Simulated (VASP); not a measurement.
# ScIr3 in VASP: reference runs

Aim: a first look at ScIr3 with PBE, on the cell as given.

Everything below comes from runs of VASP 6.6.1. Logs are shortened: lines on timing, memory, paths and dates and some standing lists are left out, and cuts for length are marked.

## Step 1: The cell of the first run

The cell holds a slab with vacuum, 12 atoms: a = 3.928 Å, b = 3.928 Å, c = 24.819 Å, α = 90.00°, β = 90.00°, γ = 90.00°.

## Step 2: Single point, PBE (the (1 0 0) slab of ScIr3, cut from the database cell, not relaxed)

The input, INCAR:

```
PREC = Accurate
ENCUT = 520
EDIFF = 1E-7
ISMEAR = -1
SIGMA = 0.05
LREAL = False
LASPH = True
NELM = 80
ALGO = Normal
ISIF = 2
LWAVE = False
LCHARG = False
LDIPOL = True
IDIPOL = 3
DIPOL = 0.5 0.5 0.500
GGA = PE
NBANDS = 69
```

The input, KPOINTS:

```
regular mesh
0
Gamma
  7 7 1
```

The input, POSCAR:

```
ScIr3
1.0
    3.9276704000      0.0000000000      0.0000000000
    0.0000000000      3.9276704000      0.0000000000
    0.0000000000      0.0000000000     24.8191760000
Ir Sc
9 3
Direct
    0.5000000000      0.0000000000      0.3021856971
    0.0000000000      0.5000000000      0.3021856971
    0.5000000000      0.5000000000      0.3813114182
    0.5000000000      0.0000000000      0.4604371394
    0.0000000000      0.5000000000      0.4604371394
    0.5000000000      0.5000000000      0.5395628606
    0.5000000000      0.0000000000      0.6186885818
    0.0000000000      0.5000000000      0.6186885818
    0.5000000000      0.5000000000      0.6978143029
    0.0000000000      0.0000000000      0.3813114182
    0.0000000000      0.0000000000      0.5395628606
    0.0000000000      0.0000000000      0.6978143029
```

Potentials or basis: VASP PAW PBE potentials, release 64 (Ir, Sc_sv).

Command:

```
$ cat potpaw_PBE.64/Ir/POTCAR potpaw_PBE.64/Sc_sv/POTCAR > POTCAR
$ mpirun -np 1 vasp_std > vasp.out
```

OUTCAR:

```text
PREC = Accurate
   ENCUT = 520
   EDIFF = 1E-7
   ISMEAR = -1
   LREAL = False
   LASPH = True
   NELM = 80
   ISIF = 2
   GGA = PE

 ion  position               nearest neighbor table
   1  0.500  0.000  0.302-   3 2.78  10 2.78   3 2.78  10 2.78   2 2.78   2 2.78   2 2.78   2 2.78

   2  0.000  0.500  0.302-   3 2.78  10 2.78  10 2.78   3 2.78   1 2.78   1 2.78   1 2.78   1 2.78

   3  0.500  0.500  0.381-   1 2.78   2 2.78   1 2.78   2 2.78  10 2.78  10 2.78  10 2.78  10 2.78
                             5 2.78   5 2.78   4 2.78   4 2.78
   4  0.500  0.000  0.460-   5 2.78   5 2.78   5 2.78   5 2.78  11 2.78   3 2.78   3 2.78   6 2.78
                             6 2.78  10 2.78  11 2.78  10 2.78
   5  0.000  0.500  0.460-   4 2.78   4 2.78   4 2.78   4 2.78  11 2.78   3 2.78  10 2.78  11 2.78
                             3 2.78   6 2.78   6 2.78  10 2.78
   6  0.500  0.500  0.540-  11 2.78  11 2.78  11 2.78  11 2.78   4 2.78   4 2.78   7 2.78   5 2.78
                             5 2.78   8 2.78   7 2.78   8 2.78
   7  0.500  0.000  0.619-   9 2.78  12 2.78   9 2.78  12 2.78   8 2.78   8 2.78   8 2.78   8 2.78
                             6 2.78  11 2.78  11 2.78   6 2.78
   8  0.000  0.500  0.619-   9 2.78  12 2.78  12 2.78   9 2.78   7 2.78   7 2.78   7 2.78   7 2.78
                             6 2.78  11 2.78  11 2.78   6 2.78
   9  0.500  0.500  0.698-   7 2.78   8 2.78   7 2.78   8 2.78  12 2.78  12 2.78  12 2.78  12 2.78

  10  0.000  0.000  0.381-   1 2.78   2 2.78   2 2.78   1 2.78   3 2.78   3 2.78   3 2.78   3 2.78
                             4 2.78   5 2.78   4 2.78   5 2.78
  11  0.000  0.000  0.540-   6 2.78   6 2.78   6 2.78   6 2.78   8 2.78   5 2.78   5 2.78   8 2.78
                             4 2.78   4 2.78   7 2.78   7 2.78
  12  0.000  0.000  0.698-   7 2.78   8 2.78   8 2.78   7 2.78   9 2.78   9 2.78   9 2.78   9 2.78

  LATTYP: Found a simple tetragonal cell.
 ALAT       =     3.9276704000
 C/A-ratio  =     6.3190577295

  Lattice vectors:

 A1 = (   3.9276704000,   0.0000000000,   0.0000000000)
 A2 = (   0.0000000000,   3.9276704000,   0.0000000000)
 A3 = (   0.0000000000,   0.0000000000,  24.8191760000)

Analysis of symmetry for initial positions (statically):
=====================================================================
 Subroutine PRICEL returns:
 Original cell was already a primitive cell.

 Routine SETGRP: Setting up the symmetry group for a
 simple tetragonal supercell.

 Subroutine GETGRP returns: Found  8 space group operations
 (whereof  8 operations were pure point group operations)
 out of a pool of 16 trial point group operations.

The static configuration has the point symmetry C_4v.

Analysis of symmetry for dynamics (positions and initial velocities):
=====================================================================
 Subroutine PRICEL returns:
 Original cell was already a primitive cell.

 Routine SETGRP: Setting up the symmetry group for a
 simple tetragonal supercell.

 Subroutine GETGRP returns: Found  8 space group operations
[... 137 lines left out ...]
   LEPSILON=     F    determine dielectric tensor
   LRPA    =     F    only Hartree local field effects (RPA)
 non-spin polarized calculation
  energy-cutoff  :      520.00
  volume of cell :      382.88
 maximum number of plane-waves:     10405
 NGX is ok and might be reduce to    30
   NGX = 15   NGY = 15   NGZ = 93

 dipolmoment           0.000000      0.000000      0.049224 electrons x Angstroem

 number of electron     113.9999989 magnetization

 dipolmoment           0.000000      0.000000     -0.054871 electrons x Angstroem

 Free energy of the ion-electron system (eV)
  ---------------------------------------------------
  ext. energy  EPLUGINS =         0.00000000
  ---------------------------------------------------
  free energy    TOTEN  =      -100.68431576 eV

  energy without entropy =     -100.55859986  energy(sigma->0) =     -100.62145781

 E-fermi :   1.3712     XC(G=0):  -7.0999

 val. band max:        1.3700152747   @ k =   0.4286   0.2857   0.0000
 cond. band min:       1.3747392905   @ k =   0.1429   0.1429   0.0000
 fundamental gap:      0.0047240158
 Fermi energy:         1.3712179193

 k-point     1 :       0.0000    0.0000    0.0000
  band No.  band energies     occupation
      1     -47.7439      2.00000
      2     -46.8745      2.00000
      3     -46.8319      2.00000
      4     -26.4754      2.00000
      5     -26.3600      2.00000
      6     -26.3600      2.00000
[... 709 lines left out ...]
     68       4.1246      0.00000
     69       4.3318      0.00000

------------------------ aborting loop because EDIFF is reached ----------------------------------------

 vacuum level on the upper side and lower side of the slab       (xc-potential included)        -0.475         0.171

  FORCE on cell =-STRESS in cart. coord.  units (eV):
  Direction    XX          YY          ZZ          XY          YZ          ZX
  --------------------------------------------------------------------------------------
  -------------------------------------------------------------------------------------
  Total       -4.9921302     -4.9921302     -0.7716170      0.0000000     -0.0000000      0.0000000
  in kB      -20.8900298    -20.8900298     -3.2289026      0.0000000     -0.0000000      0.0000000
  external PRESSURE =     -15.0029874 kB  Pullay stress =       0.0000000 kB

 VOLUME and BASIS-vectors are now :
 -----------------------------------------------------------------------------
  energy-cutoff  :      520.00
  volume of cell :      382.88
      direct lattice vectors                 reciprocal lattice vectors
     3.927670400  0.000000000  0.000000000     0.254603849  0.000000000  0.000000000
     0.000000000  3.927670400  0.000000000     0.000000000  0.254603849  0.000000000
     0.000000000  0.000000000 24.819176000     0.000000000  0.000000000  0.040291426

 POSITION                                       TOTAL-FORCE (eV/Angst)
 -----------------------------------------------------------------------------------
      1.96384      0.00000      7.50000         0.000000     -0.000000      0.368245
      0.00000      1.96384      7.50000        -0.000000     -0.000000      0.368245
      1.96384      1.96384      9.46384         0.000000     -0.000000     -0.553684
      1.96384      0.00000     11.42767        -0.000000      0.000000     -0.071018
      0.00000      1.96384     11.42767         0.000000     -0.000000     -0.071018
      1.96384      1.96384     13.39151         0.000000     -0.000000      0.094815
      1.96384      0.00000     15.35534         0.000000     -0.000000      0.251547
      0.00000      1.96384     15.35534         0.000000      0.000000      0.251547
      1.96384      1.96384     17.31918        -0.000000     -0.000000     -0.638918
      0.00000      0.00000      9.46384         0.000000     -0.000000     -0.340570
      0.00000      0.00000     13.39151         0.000000     -0.000000     -0.018538
      0.00000      0.00000     17.31918         0.000000     -0.000000      0.359349
 -----------------------------------------------------------------------------------
    total drift:                                0.000000     -0.000000      0.000135

  FREE ENERGIE OF THE ION-ELECTRON SYSTEM (eV)
  ---------------------------------------------------
  free  energy   TOTEN  =      -100.6843157640 eV

  energy  without entropy=     -100.5585998619  energy(sigma->0) =     -100.62145781

 vacuum level on the upper side and lower side of the slab         5.798         6.460
```

stdout:

```text
POSCAR found type information on POSCAR IrSc
 POSCAR found :  2 types and      12 ions
 scaLAPACK will be used
 LDA part: xc-table for (Slater+PW92), standard interpolation
 POSCAR, INCAR and KPOINTS ok, starting setup
 FFT: planning ... GRIDC
 FFT: planning ... GRID_SOFT
 FFT: planning ... GRID
 WAVECAR not read
 entering main loop
```

It took 11 min on 1 thread of Intel Xeon 6975P-C (Granite Rapids), shared host; peak memory 0.53 GiB.

What came out:

```yaml
Free_energy: -100.6843 eV
Largest_force: 0.639 eV/Å
Band_gap_on_the_k_mesh: none (metal or under the smearing width)
```

Forces on the atoms (eV/Å):
```
Ir   0.000  0.000  0.368
Ir   0.000  0.000  0.368
Ir   0.000  0.000 -0.554
Ir   0.000  0.000 -0.071
Ir   0.000  0.000 -0.071
Ir   0.000  0.000  0.095
Ir   0.000  0.000  0.252
Ir   0.000  0.000  0.252
Ir   0.000  0.000 -0.639
Sc   0.000  0.000 -0.341
Sc   0.000  0.000 -0.019
Sc   0.000  0.000  0.359
```

Levels at points of the mesh, in eV from the Fermi level:
```tsv
k point	band 55	band 56	band 57	band 58	band 59	band 60
(0.00, 0.00, 0.00)	0.52	0.79	1.05	1.22	1.26	1.26
```

The run has no spin-orbit coupling, so splittings on Ir are missing.
